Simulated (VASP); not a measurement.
# LiMg (P-6m2) in VASP: further runs, part 2 of 2

VASP 6.6.1.

**4. Single point, LDA (strain -0.030 along x and y, +0.000 along z, atoms carried along)**

Contents of INCAR:

```
PREC = Accurate ; ENCUT = 520
EDIFF = 1E-7 ; ISMEAR = 0
SIGMA = 0.15 ; LREAL = False
LASPH = True ; NELM = 100
ALGO = Normal ; ISIF = 2
LWAVE = False ; LCHARG = False
GGA = CA ; NBANDS = 10
```

Contents of KPOINTS:

```
regular mesh
0
Gamma
  18 18 10
```

Contents of POSCAR:

```
LiMg
1.0
    3.0152425919      0.0000000000      0.0000000000
   -1.5076212959      2.6112766832      0.0000000000
    0.0000000000      0.0000000000      5.0254676800
Li Mg
1 1
Direct
    0.0000000000      0.0000000000      0.0000000000
    0.6666666667      0.3333333333      0.5000000000
```

Potentials or basis: VASP PAW LDA potentials, release 64 (Li_sv, Mg).

Run with:

```sh
cat potpaw_LDA.64/Li_sv/POTCAR potpaw_LDA.64/Mg/POTCAR > POTCAR
mpirun -np 1 vasp_std > vasp.out
```

OUTCAR:

```text
PREC = Accurate
   ENCUT = 520
   EDIFF = 1E-7
   ISMEAR = 0
   LREAL = False
   LASPH = True
   NELM = 100
   ISIF = 2
   GGA = CA

 ion  position               nearest neighbor table
   1  0.000  0.000  0.000-   2 3.06   2 3.06   2 3.06   2 3.06   2 3.06   2 3.06
   2  0.667  0.333  0.500-   1 3.06   1 3.06   1 3.06   1 3.06   1 3.06   1 3.06

  LATTYP: Found a hexagonal cell.
 ALAT       =     3.0152425919
 C/A-ratio  =     1.6666876800

  Lattice vectors:

 A1 = (   3.0152425919,   0.0000000000,   0.0000000000)
 A2 = (  -1.5076212959,   2.6112766832,   0.0000000000)
 A3 = (   0.0000000000,   0.0000000000,   5.0254676800)

Analysis of symmetry for initial positions (statically):
=====================================================================
 Subroutine PRICEL returns:
 Original cell was already a primitive cell.

 Routine SETGRP: Setting up the symmetry group for a
 hexagonal supercell.

 Subroutine GETGRP returns: Found 12 space group operations
 (whereof 12 operations were pure point group operations)
 out of a pool of 24 trial point group operations.

The static configuration has the point symmetry D_3h.

[... 164 lines left out ...]
 val. band max:        1.8812383562   @ k =   0.2222   0.2222   0.3000
 cond. band min:       1.9028696531   @ k =   0.4444   0.0000   0.4000
 fundamental gap:      0.0216312970
 Fermi energy:         1.9012641167

 k-point     1 :       0.0000    0.0000    0.0000
  band No.  band energies     occupation
      1     -43.5485      2.00000
      2      -4.0521      2.00000
      3       0.8340      2.00000
      4       2.9378      0.00000
      5      14.0799      0.00000
      6      14.0799      0.00000
      7      16.0666      0.00000
      8      16.0666      0.00000
      9      16.4990      0.00000
     10      16.6120      0.00000
[... 287 lines left out ...]
 k-point    24 :       0.3889    0.1111    0.0000
  band No.  band energies     occupation
      1     -43.5322      2.00000
      2       0.0869      2.00000
      3       2.2488      0.00105
      4       5.0374      0.00000
      5       6.0470      0.00000
      6       7.5778      0.00000
      7       7.6069      0.00000
      8      10.3788      0.00000
      9      13.3391      0.00000
     10      13.3653      0.00000

 [... further k-points ...]
[... 5 lines left out ...]
  --------------------------------------------------------------------------------------
  -------------------------------------------------------------------------------------
  Total        0.1706733      0.1706733     -0.2389978      0.0000000      0.0000000      0.0000000
  in kB        6.9107411      6.9107411     -9.6772707      0.0000000      0.0000000      0.0000000
  external PRESSURE =       1.3814038 kB  Pullay stress =       0.0000000 kB

 VOLUME and BASIS-vectors are now :
 -----------------------------------------------------------------------------
  energy-cutoff  :      520.00
  volume of cell :       39.57
      direct lattice vectors                 reciprocal lattice vectors
     3.015242592  0.000000000  0.000000000     0.331648274  0.191477220  0.000000000
    -1.507621296  2.611276683  0.000000000     0.000000000  0.382954440  0.000000000
     0.000000000  0.000000000  5.025467680     0.000000000  0.000000000  0.198986455

 POSITION                                       TOTAL-FORCE (eV/Angst)
 -----------------------------------------------------------------------------------
      0.00000      0.00000      0.00000         0.000000      0.000000      0.000000
      1.50762      0.87043      2.51273        -0.000000     -0.000000      0.000000
 -----------------------------------------------------------------------------------
    total drift:                                0.000000     -0.000000     -0.000000

  FREE ENERGIE OF THE ION-ELECTRON SYSTEM (eV)
  ---------------------------------------------------
  free  energy   TOTEN  =        -3.9365986784 eV

  energy  without entropy=       -3.9257618289  energy(sigma->0) =       -3.93118025
```

OSZICAR:

```text
N       E                     dE             d eps       ncg     rms          rms(c)
DAV:   1     0.200287538037E+01    0.20029E+01   -0.12649E+03  4440   0.365E+02
DAV:   2    -0.377069747456E+01   -0.57736E+01   -0.56261E+01  5836   0.615E+01
DAV:   3    -0.402541389350E+01   -0.25472E+00   -0.25334E+00  6030   0.855E+00
DAV:   4    -0.403205182169E+01   -0.66379E-02   -0.66340E-02  5742   0.136E+00
DAV:   5    -0.403219659133E+01   -0.14477E-03   -0.14477E-03  5820   0.165E-01    0.943E-01
DAV:   6    -0.395465444968E+01    0.77542E-01   -0.16827E-01  4962   0.686E-01    0.509E-01
DAV:   7    -0.393851120233E+01    0.16143E-01   -0.49233E-02  5670   0.406E-01    0.219E-01
DAV:   8    -0.393659733364E+01    0.19139E-02   -0.10521E-03  5096   0.146E-01    0.147E-02
DAV:   9    -0.393660019065E+01   -0.28570E-05   -0.71664E-05  5724   0.465E-02    0.131E-02
DAV:  10    -0.393659879640E+01    0.13942E-05   -0.22043E-06  6134   0.855E-03    0.159E-03
DAV:  11    -0.393659866923E+01    0.12717E-06   -0.37207E-07  5146   0.305E-03    0.107E-03
DAV:  12    -0.393659867840E+01   -0.91682E-08   -0.22258E-08  2726   0.937E-04
   1 F= -.39365987E+01 E0= -.39311803E+01  d E =-.108368E-01
```

stdout:

```text
POSCAR found type information on POSCAR LiMg
 POSCAR found :  2 types and       2 ions
 scaLAPACK will be used
 LDA part: xc-table for (Slater(with rela. corr.)+CA(PZ))
 , standard interpolation
 POSCAR, INCAR and KPOINTS ok, starting setup
 FFT: planning ... GRIDC
 FFT: planning ... GRID_SOFT
 FFT: planning ... GRID
 WAVECAR not read
 entering main loop
```

Wall time 35 s (1 thread of Intel Xeon Platinum 8375C at 2.90GHz (Ice Lake), shared host); peak memory 0.21 GiB.

Results:

```
Free energy            : -3.9366 eV
Band gap on the k mesh : none (metal or under the smearing width)
```

Levels at points of the mesh, in eV from the Fermi level:
| k point | band 1 | band 2 | band 3 | band 4 | band 5 | band 6 | band 7 | band 8 |
| --- | --- | --- | --- | --- | --- | --- | --- | --- |
| (0.00, 0.00, 0.00) | -45.45 | -5.95 | -1.07 | 1.04 | 12.18 | 12.18 | 14.17 | 14.17 |
| (0.50, 0.00, 0.00) | -45.43 | -1.26 | -0.64 | 3.63 | 4.34 | 4.69 | 6.67 | 8.35 |
| (0.00, 0.00, 0.50) | -45.45 | -5.52 | -3.10 | 5.64 | 7.43 | 13.20 | 13.20 | 13.59 |
| (0.50, 0.00, 0.50) | -45.43 | -0.67 | 0.21 | 0.41 | 2.67 | 9.38 | 9.60 | 9.99 |

Caveat: the cutoff is under 1.25 times the usual one of these potentials, so pressure, stress and relaxed cells hold a basis-set (Pulay) error.

**5. Single point, LDA (strain -0.030 along x and y, +0.015 along z, atoms carried along)**

Contents of INCAR:

```
ALGO = Normal
EDIFF = 1E-6
ENCUT = 520
ISIF = 2
ISMEAR = 0
LASPH = True
LCHARG = False
LREAL = False
LWAVE = False
NBANDS = 10
NELM = 80
PREC = Accurate
SIGMA = 0.15
```

Contents of KPOINTS:

```
k-points
0
Gamma
  18 18 10
```

POSCAR, as its differences from that of step 4:

```diff
@@ -4,3 +4,3 @@
    -1.5076212959      2.6112766832      0.0000000000
-    0.0000000000      0.0000000000      5.0254676800
+    0.0000000000      0.0000000000      5.1008496952
 Li Mg
```

Run with:

```sh
cat potpaw_LDA.64/Li_sv/POTCAR potpaw_LDA.64/Mg/POTCAR > POTCAR
mpirun -np 1 vasp_std > vasp.out
```

Wall time 33 s (1 thread of Intel Xeon Platinum 8375C at 2.90GHz (Ice Lake), shared host); peak memory 0.21 GiB.

It converged, with:

| Item | Value |
| --- | --- |
| Free energy | -3.9315 eV |
| Band gap on the k mesh | none (metal or under the smearing width) |

Levels at points of the mesh, in eV from the Fermi level:
```csv
k point,band 1,band 2,band 3,band 4,band 5,band 6
"(0.00, 0.00, 0.00)",-45.50,-5.93,-1.14,0.88,12.24,12.24
"(0.50, 0.00, 0.00)",-45.49,-1.21,-0.62,3.58,4.19,4.60
"(0.00, 0.00, 0.50)",-45.50,-5.52,-3.11,5.37,7.09,13.22
"(0.50, 0.00, 0.50)",-45.49,-0.66,0.23,0.40,2.66,9.40
```

Caveat: the cutoff is under 1.25 times the usual one of these potentials, so pressure, stress and relaxed cells hold a basis-set (Pulay) error.

**6. Single point, LDA (strain -0.030 along x and y, +0.030 along z, atoms carried along)**

Contents of INCAR:

```
SYSTEM = LiMg
PREC = Accurate
ENCUT = 520
EDIFF = 1E-6
ISMEAR = 0
SIGMA = 0.15
LREAL = .FALSE.
LASPH = .TRUE.
NELM = 80
ALGO = Fast
ISIF = 2
LWAVE = .FALSE.
LCHARG = .FALSE.
GGA = CA
NBANDS = 10
```

Contents of KPOINTS:

```
regular mesh
0
G
  18 18 10
  0 0 0
```

POSCAR, as its differences from that of step 5:

```diff
@@ -4,3 +4,3 @@
    -1.5076212959      2.6112766832      0.0000000000
-    0.0000000000      0.0000000000      5.1008496952
+    0.0000000000      0.0000000000      5.1762317104
 Li Mg
```

Potentials or basis: VASP PAW LDA potentials, release 64 (Li_sv, Mg).

Run with:

```sh
cat potpaw_LDA.64/Li_sv/POTCAR potpaw_LDA.64/Mg/POTCAR > POTCAR
mpirun -np 1 vasp_std > vasp.out
```

Wall time 42 s (1 thread of Intel Xeon Platinum 8375C at 2.90GHz (Ice Lake), shared host); peak memory 0.21 GiB.

It converged, with:

| Item | Value |
| --- | --- |
| Free energy | -3.9232 eV |
| Band gap on the k mesh | none (metal or under the smearing width) |

Levels at points of the mesh, in eV from the Fermi level:
| k point | band 1 | band 2 | band 3 | band 4 | band 5 | band 6 | band 7 |
| --- | --- | --- | --- | --- | --- | --- | --- |
| (0.00, 0.00, 0.00) | -45.56 | -5.91 | -1.20 | 0.74 | 12.29 | 12.29 | 13.67 |
| (0.50, 0.00, 0.00) | -45.54 | -1.17 | -0.60 | 3.54 | 4.05 | 4.53 | 6.44 |
| (0.00, 0.00, 0.50) | -45.56 | -5.51 | -3.11 | 5.11 | 6.77 | 13.23 | 13.23 |
| (0.50, 0.00, 0.50) | -45.54 | -0.65 | 0.25 | 0.39 | 2.65 | 9.39 | 9.43 |

Caveat: the cutoff is under 1.25 times the usual one of these potentials, so pressure, stress and relaxed cells hold a basis-set (Pulay) error.

**7. The runs side by side**

| cell | gap on the mesh (eV) |
| --- | --- |
| strain -0.030 along x and y, -0.030 along z, atoms carried along | none |
| strain -0.030 along x and y, -0.015 along z, atoms carried along | none |
| strain -0.030 along x and y, +0.000 along z, atoms carried along | none |
| strain -0.030 along x and y, +0.015 along z, atoms carried along | none |
| strain -0.030 along x and y, +0.030 along z, atoms carried along | none |

Alike in all rows: task single point; level LDA; potentials or basis VASP PAW LDA potentials, release 64 (Li_sv, Mg); no spin polarisation; k mesh 18 × 18 × 10; cutoff (eV) 520; smearing gaussian 0.15 eV.

Caveats: the cutoff is under 1.25 times the usual one of these potentials, so pressure, stress and relaxed cells hold a basis-set (Pulay) error.

Absolute energies hang on the potentials; compare differences alone.
